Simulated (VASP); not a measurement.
# Cs2NaPbF6 (Fm-3m) in VASP: single point with PBEsol

Aim: the single point of Cs2NaPbF6 with PBEsol.

Program: VASP 6.6.1. These are calculated values, not measurements. Logs are shortened: lines on timing, memory, paths and dates and some standing lists are left out, and cuts for length are marked.

## 1. The cell of the first run

The structure is cubic, space group Fm-3m (No. 225). The conventional cell has a = 9.312 Å, b = 9.312 Å, c = 9.312 Å, α = 90.00°, β = 90.00°, γ = 90.00°. Within 4.3 Å of Cs (site symmetry -43m) lie 12 F at 3.29 Å and 4 Na at 4.03 Å and 4 Pb at 4.03 Å. Within 3.1 Å of Na (site symmetry m-3m) lie 6 F at 2.37 Å. Pb (site symmetry m-3m) has 6 F at 2.28 Å within 3.0 Å. F (site symmetry 4mm) has 1 Pb at 2.28 Å and 1 Na at 2.37 Å within 3.0 Å.

## 2. Single point, PBEsol

Input file INCAR:

```
PREC     = Accurate       # precision mode
ENCUT    = 520            # plane-wave cutoff, eV
EDIFF    = 1E-6           # SCF threshold, eV
ISMEAR   = -1             # smearing method
SIGMA    = 0.05           # smearing width, eV
LREAL    = False          # projectors in reciprocal space
LASPH    = True           # aspherical terms in the spheres
NELM     = 60             # most SCF steps
ALGO     = Normal         # electronic algorithm
ISIF     = 2              # what is computed and relaxed
LWAVE    = False          # write WAVECAR
LCHARG   = False          # write CHGCAR
GGA      = PS             # functional
NBANDS   = 52             # bands
```

Input file KPOINTS:

```
Automatic mesh
0
Gamma
  4 4 4
```

Input file POSCAR:

```
Cs2NaPbF6
1.0
    0.0000000000      4.6561360000      4.6561360000
    4.6561360000      0.0000000000      4.6561360000
    4.6561360000      4.6561360000      0.0000000000
Cs Na Pb F
2 1 1 6
Direct
    0.2500000000      0.2500000000      0.2500000000
    0.7500000000      0.7500000000      0.7500000000
    0.5000000000      0.5000000000      0.5000000000
    0.0000000000      0.0000000000      0.0000000000
    0.2451480000      0.7548520000      0.7548520000
    0.2451480000      0.7548520000      0.2451480000
    0.7548520000      0.2451480000      0.7548520000
    0.7548520000      0.7548520000      0.2451480000
    0.2451480000      0.2451480000      0.7548520000
    0.7548520000      0.2451480000      0.2451480000
```

Potentials or basis: VASP PAW PBE potentials, release 64 (Cs_sv, Na_pv, Pb_d, F).

Launch:

```bash
$ cat potpaw_PBE.64/Cs_sv/POTCAR potpaw_PBE.64/Na_pv/POTCAR potpaw_PBE.64/Pb_d/POTCAR potpaw_PBE.64/F/POTCAR > POTCAR
$ mpirun -np 1 vasp_std > vasp.out
```

OUTCAR:

```text
PREC = Accurate
   ENCUT = 520
   EDIFF = 1E-6
   ISMEAR = -1
   LREAL = False
   LASPH = True
   NELM = 60
   ISIF = 2
   GGA = PS

 ion  position               nearest neighbor table
   1  0.250  0.250  0.250-
   2  0.750  0.750  0.750-
   3  0.500  0.500  0.500-
   4  0.000  0.000  0.000-   5 2.28   6 2.28   7 2.28   8 2.28   9 2.28  10 2.28
   5  0.245  0.755  0.755-   4 2.28
   6  0.245  0.755  0.245-   4 2.28
   7  0.755  0.245  0.755-   4 2.28
   8  0.755  0.755  0.245-   4 2.28
   9  0.245  0.245  0.755-   4 2.28
  10  0.755  0.245  0.245-   4 2.28

  LATTYP: Found a face centered cubic cell.
 ALAT       =     9.3122720000

  Lattice vectors:

 A1 = (   0.0000000000,   4.6561360000,   4.6561360000)
 A2 = (   4.6561360000,   0.0000000000,   4.6561360000)
 A3 = (   4.6561360000,   4.6561360000,   0.0000000000)

Analysis of symmetry for initial positions (statically):
=====================================================================
 Subroutine PRICEL returns:
 Original cell was already a primitive cell.

 Routine SETGRP: Setting up the symmetry group for a
 face centered cubic supercell.

 Subroutine GETGRP returns: Found 48 space group operations
 (whereof 48 operations were pure point group operations)
 out of a pool of 48 trial point group operations.

The static configuration has the point symmetry O_h .

Analysis of symmetry for dynamics (positions and initial velocities):
=====================================================================
 Subroutine PRICEL returns:
 Original cell was already a primitive cell.

 Routine SETGRP: Setting up the symmetry group for a
 face centered cubic supercell.

 Subroutine GETGRP returns: Found 48 space group operations
 (whereof 48 operations were pure point group operations)
 out of a pool of 48 trial point group operations.

The dynamic configuration has the point symmetry O_h .

 Subroutine INISYM returns: Found 48 space group operations
 (whereof 48 operations are pure point group operations),
 and found     1 'primitive' translations

----------------------------------------------------------------------------------------

                                     Primitive cell

  volume of cell :     201.8864

  direct lattice vectors                    reciprocal lattice vectors
     0.000000000  4.656136000  4.656136000    -0.107385179  0.107385179  0.107385179
     4.656136000  0.000000000  4.656136000     0.107385179 -0.107385179  0.107385179
     4.656136000  4.656136000  0.000000000     0.107385179  0.107385179 -0.107385179

  length of vectors
     6.584770679  6.584770679  6.584770679     0.185996587  0.185996587  0.185996587

  position of ions in fractional coordinates (direct lattice)
     0.250000000  0.250000000  0.250000000
     0.750000000  0.750000000  0.750000000
     0.500000000  0.500000000  0.500000000
     0.000000000  0.000000000  0.000000000
     0.245148000  0.754852000  0.754852000
     0.245148000  0.754852000  0.245148000
     0.754852000  0.245148000  0.754852000
     0.754852000  0.754852000  0.245148000
     0.245148000  0.245148000  0.754852000
     0.754852000  0.245148000  0.245148000

  ion indices of the primitive-cell ions
   primitive index   ion index
                 1           1
                 2           2
                 3           3
                 4           4
                 5           5
                 6           6
                 7           7
                 8           8
                 9           9
                10          10

----------------------------------------------------------------------------------------

 KPOINTS: Automatic mesh

Automatic generation of k-mesh.
 Grid dimensions read from file:
 generate k-points for:    4    4    4

 Generating k-lattice:

  Cartesian coordinates                     Fractional coordinates (reciprocal lattice)
    -0.026846295  0.026846295  0.026846295     0.250000000  0.000000000  0.000000000
     0.026846295 -0.026846295  0.026846295     0.000000000  0.250000000  0.000000000
     0.026846295  0.026846295 -0.026846295     0.000000000  0.000000000  0.250000000

  Length of vectors
     0.046499147  0.046499147  0.046499147

  Shift w.r.t. Gamma in fractional coordinates (k-lattice)
     0.000000000  0.000000000  0.000000000

 Subroutine IBZKPT returns following result:
 ===========================================

 Found      8 irreducible k-points:

 Following reciprocal coordinates:
            Coordinates               Weight
  0.000000  0.000000  0.000000      1.000000
  0.250000  0.000000  0.000000      8.000000
  0.500000  0.000000  0.000000      4.000000
  0.250000  0.250000  0.000000      6.000000
  0.500000  0.250000  0.000000     24.000000
 -0.250000  0.250000  0.000000     12.000000
  0.500000  0.500000  0.000000      3.000000
 -0.250000  0.500000  0.250000      6.000000
   k-points           NKPTS =      8   k-points in BZ     NKDIM =      8   number of bands    NBANDS=     52
   number of dos      NEDOS =    301   number of ions     NIONS =     10
   total plane-waves  NPLWV = 125000
   dimension x,y,z NGX =    50 NGY =   50 NGZ =   50
   dimension x,y,z NGXF=   100 NGYF=  100 NGZF=  100
   ions per type =               2   1   1   6
   NGX,Y,Z   is equivalent  to a cutoff of  12.62, 12.62, 12.62 a.u.
   NGXF,Y,Z  is equivalent  to a cutoff of  25.25, 25.25, 25.25 a.u.
 SYSTEM =  unknown system
   PREC   = accura    normal or accurate (medium, high low for compatibility)
   ISTART =      0    job   : 0-new  1-cont  2-samecut
   ICHARG =      2    charge: 1-file 2-atom 10-const
   ISPIN  =      1    spin polarized calculation?
   LNONCOLLINEAR =      F non collinear calculations
   LSORBIT =      F    spin-orbit coupling
   LASPH  =      T    aspherical Exc in radial PAW
   ENCUT  =  520.0 eV  38.22 Ry    6.18 a.u.  12.24 12.24 12.24*2*pi/ulx,y,z
   NELM   =     60;   NELMIN=  2; NELMDL= -5     # of ELM steps
   EDIFF  = 0.1E-05   stopping-criterion for ELM
   LREAL  =      F    real-space projection
   EDIFFG = 0.1E-04   stopping-criterion for IOM
   NSW    =      0    number of steps for IOM
   IBRION =     -1    ionic relax: 0-MD 1-quasi-New 2-CG
   NFREE  =      0    steps in history (QN), initial steepest desc. (CG)
   ISIF   =      2    stress and relaxation
   ISYM   =      2    0-nonsym 1-usesym 2-fastsym
   POTIM  = 0.5000    time-step for ionic-motion
   TEBEG  =    0.0;   TEEND  =   0.0 temperature during run
   PSTRESS=    0.0 pullay stress
   NELECT =      81.0000    total number of electrons
   NUPDOWN=      -1.0000    fix difference up-down
   EMIN   =  10.00;   EMAX   =-10.00  energy-range for DOS
   EFERMI =   0.00;   METHOD = LEGACY
   ISMEAR =    -1;   SIGMA  =   0.05  broadening in eV -4-tet -1-fermi 0-gaus
   EFERMI_NEDOS =   21; number of points for ismear=-14 and -15
   IALGO  =     38    algorithm
   IMIX   =      4    mixing-type and parameters
     AMIX     =   0.40;   BMIX     =  1.00
     AMIX_MAG =   1.60;   BMIX_MAG =  1.00
  volume/ion in A,a.u.               =      20.19       136.24
  Fermi-wavevector in a.u.,A,eV,Ry     =   1.207445  2.281741 19.836267  1.457924
  Thomas-Fermi vector in A             =   2.343083
   LORBIT       =      0    0 simple, 1 ext, 2 COOP (PROOUT), +10 PAW based schemes
   GGA     = PS    functional components
   LHFCALC =     F    Hartree Fock is set to
   AEXX    =    0.0000 exact exchange contribution
   IVDW    =     0    specifies the selected vdW correction
   LEPSILON=     F    determine dielectric tensor
   LRPA    =     F    only Hartree local field effects (RPA)
 non-spin polarized calculation
  energy-cutoff  :      520.00
  volume of cell :      201.89
 maximum number of plane-waves:      5521
 NGX is ok and might be reduce to    50
   NGX = 25   NGY = 25   NGZ = 25

 number of electron      80.9999960 magnetization

 Free energy of the ion-electron system (eV)
  ---------------------------------------------------
  ext. energy  EPLUGINS =         0.00000000
  ---------------------------------------------------
  free energy    TOTEN  =       -44.05637493 eV

  energy without entropy =      -44.00911186  energy(sigma->0) =      -44.03274340

 E-fermi :   0.4100     XC(G=0):  -8.8961

 val. band max:        0.3943446244   @ k =  -0.2500   0.2500   0.0000
 cond. band min:       0.4162968539   @ k =   0.5000   0.0000   0.0000
 fundamental gap:      0.0219522295
 Fermi energy:         0.4100048881

 k-point     1 :       0.0000    0.0000    0.0000
  band No.  band energies     occupation
      1     -21.2774      2.00000
      2     -21.1792      2.00000
      3     -21.1792      2.00000
      4     -21.1792      2.00000
      5     -21.0534      2.00000
      6     -21.0534      2.00000
[... 44 lines left out ...]
     51       9.5687      0.00000
     52       9.5687      0.00000

 k-point     2 :       0.2500    0.0000    0.0000
  band No.  band energies     occupation
      1     -21.3066      2.00000
      2     -21.2072      2.00000
      3     -21.2072      2.00000
      4     -21.1176      2.00000
      5     -21.0123      2.00000
      6     -21.0123      2.00000
[... 44 lines left out ...]
     51       9.3315      0.00000
     52       9.3355      0.00000

 k-point     3 :       0.5000    0.0000    0.0000
  band No.  band energies     occupation
      1     -21.3228      2.00000
      2     -21.2274      2.00000
      3     -21.2274      2.00000
      4     -21.0641      2.00000
      5     -20.9787      2.00000
      6     -20.9787      2.00000
[... 44 lines left out ...]
     51       8.3847      0.00000
     52       8.3850      0.00000

 k-point     4 :       0.2500    0.2500    0.0000
  band No.  band energies     occupation
      1     -21.2940      2.00000
      2     -21.1801      2.00000
      3     -21.1801      2.00000
      4     -21.1676      2.00000
      5     -21.0523      2.00000
      6     -21.0002      2.00000
[... 44 lines left out ...]
     51       8.8092      0.00000
     52       8.8824      0.00000

 k-point     5 :       0.5000    0.2500    0.0000
  band No.  band energies     occupation
      1     -21.2840      2.00000
      2     -21.2127      2.00000
      3     -21.2082      2.00000
      4     -21.0914      2.00000
      5     -21.0416      2.00000
      6     -21.0120      2.00000
[... 44 lines left out ...]
     51       8.8123      0.00000
     52       9.0250      0.00000

 k-point     6 :      -0.2500    0.2500    0.0000
  band No.  band energies     occupation
      1     -21.3055      2.00000
      2     -21.2273      2.00000
      3     -21.1841      2.00000
      4     -21.1184      2.00000
      5     -21.0192      2.00000
      6     -20.9786      2.00000
[... 44 lines left out ...]
     51       8.6551      0.00000
     52       8.7410      0.00000

 k-point     7 :       0.5000    0.5000    0.0000
  band No.  band energies     occupation
      1     -21.1946      2.00000
      2     -21.1814      2.00000
      3     -21.1814      2.00000
      4     -21.1804      2.00000
      5     -21.1041      2.00000
      6     -21.0515      2.00000
[... 44 lines left out ...]
     51       8.8822      0.00000
     52       8.8865      0.00000

 k-point     8 :      -0.2500    0.5000    0.2500
  band No.  band energies     occupation
      1     -21.2708      2.00000
      2     -21.1880      2.00000
      3     -21.1880      2.00000
      4     -21.1123      2.00000
      5     -21.1081      2.00000
      6     -20.9925      2.00000
[... 44 lines left out ...]
     51       8.8595      0.00000
     52       8.9238      0.00000

------------------------ aborting loop because EDIFF is reached ----------------------------------------

  FORCE on cell =-STRESS in cart. coord.  units (eV):
  Direction    XX          YY          ZZ          XY          YZ          ZX
  --------------------------------------------------------------------------------------
  -------------------------------------------------------------------------------------
  Total       -3.1767296     -3.1767296     -3.1767296      0.0000000      0.0000000      0.0000000
  in kB      -25.2106398    -25.2106398    -25.2106398      0.0000000      0.0000000      0.0000000
  external PRESSURE =     -25.2106398 kB  Pullay stress =       0.0000000 kB

 VOLUME and BASIS-vectors are now :
 -----------------------------------------------------------------------------
  energy-cutoff  :      520.00
  volume of cell :      201.89
      direct lattice vectors                 reciprocal lattice vectors
     0.000000000  4.656136000  4.656136000    -0.107385179  0.107385179  0.107385179
     4.656136000  0.000000000  4.656136000     0.107385179 -0.107385179  0.107385179
     4.656136000  4.656136000  0.000000000     0.107385179  0.107385179 -0.107385179

 POSITION                                       TOTAL-FORCE (eV/Angst)
 -----------------------------------------------------------------------------------
      2.32807      2.32807      2.32807         0.000000     -0.000000      0.000000
      6.98420      6.98420      6.98420        -0.000000     -0.000000      0.000000
      4.65614      4.65614      4.65614         0.000000     -0.000000      0.000000
      0.00000      0.00000      0.00000        -0.000000     -0.000000      0.000000
      7.02939      4.65614      4.65614         0.209017     -0.000000      0.000000
      4.65614      2.28288      4.65614         0.000000     -0.209017      0.000000
      4.65614      7.02939      4.65614         0.000000      0.209017      0.000000
      4.65614      4.65614      7.02939         0.000000     -0.000000      0.209017
      4.65614      4.65614      2.28288         0.000000     -0.000000     -0.209017
      2.28288      4.65614      4.65614        -0.209017     -0.000000      0.000000
 -----------------------------------------------------------------------------------
    total drift:                                0.000000      0.000000     -0.000000

  FREE ENERGIE OF THE ION-ELECTRON SYSTEM (eV)
  ---------------------------------------------------
  free  energy   TOTEN  =       -44.0563749333 eV

  energy  without entropy=      -44.0091118642  energy(sigma->0) =      -44.03274340
```

It took 2.9 min on 1 thread of AMD EPYC 7R13, shared host; peak memory 0.36 GiB.

What came out:

```
Free energy            : -44.0564 eV
Pressure               : -2.5 GPa
Largest force          : 0.209 eV/Å
Band gap on the k mesh : zero (an odd number of electrons rules out a gap without spin polarisation)
```

Forces in eV/Å, atoms in the order of the input:
```
Cs   0.000  0.000  0.000
Cs   0.000  0.000  0.000
Na   0.000  0.000  0.000
Pb   0.000  0.000  0.000
F    0.209  0.000  0.000
F    0.000 -0.209  0.000
F    0.000  0.209  0.000
F    0.000  0.000  0.209
F    0.000  0.000 -0.209
F   -0.209  0.000  0.000
```

Caveat: the PAW data sets were made with another functional, which shifts forces and pressure a little; spin-orbit coupling is left out, which moves the levels of the heavy elements; an odd number of electrons without spin polarisation forces a metal; a magnetic or distorted state may lie lower.
